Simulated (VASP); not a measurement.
LaTe, 2 atoms in the cell. It takes space group Fm-3m (No. 225, cubic). Conventional cell: a = 6.436 Å, b = 6.436 Å, c = 6.436 Å, α = 90.00°, β = 90.00°, γ = 90.00°. La (site symmetry m-3m) is surrounded by 6 Te at 3.22 Å. Te (site symmetry m-3m) has 6 La at 3.22 Å as nearest neighbours. 

- Program: VASP 6.6.1
- Task: relaxation of cell and atoms
- Functional: revPBE
- Dispersion: D3
- Potentials or basis: VASP PAW PBE potentials, release 64 (La, Te)
- Cutoff: 600 eV
- k mesh: 7 × 7 × 7
- Occupations: fermi-dirac, width 0.05 eV
- Spin: no spin polarisation
- Further INCAR settings: ALGO = Normal; EDIFF = 1e-07; IBRION = 2; EDIFFG = -0.005; NSW = 60; ISIF = 3

Potentials or basis: VASP PAW PBE potentials, release 64 (La, Te).

Command:

```bash
$ cat potpaw_PBE.64/La/POTCAR potpaw_PBE.64/Te/POTCAR > POTCAR
$ mpirun -np 1 vasp_std > vasp.out
```

Hardware: 1 thread of AMD EPYC 9R45 96-Core Processor (Zen 5), on a shared host.

How long does it take, and how much memory?

Run time: 41 s on 1 thread of AMD EPYC 9R45 96-Core Processor (Zen 5), on a shared host, peak memory 0.21 GiB. Counts: scf iterations 30, k points 20, ion steps 3.
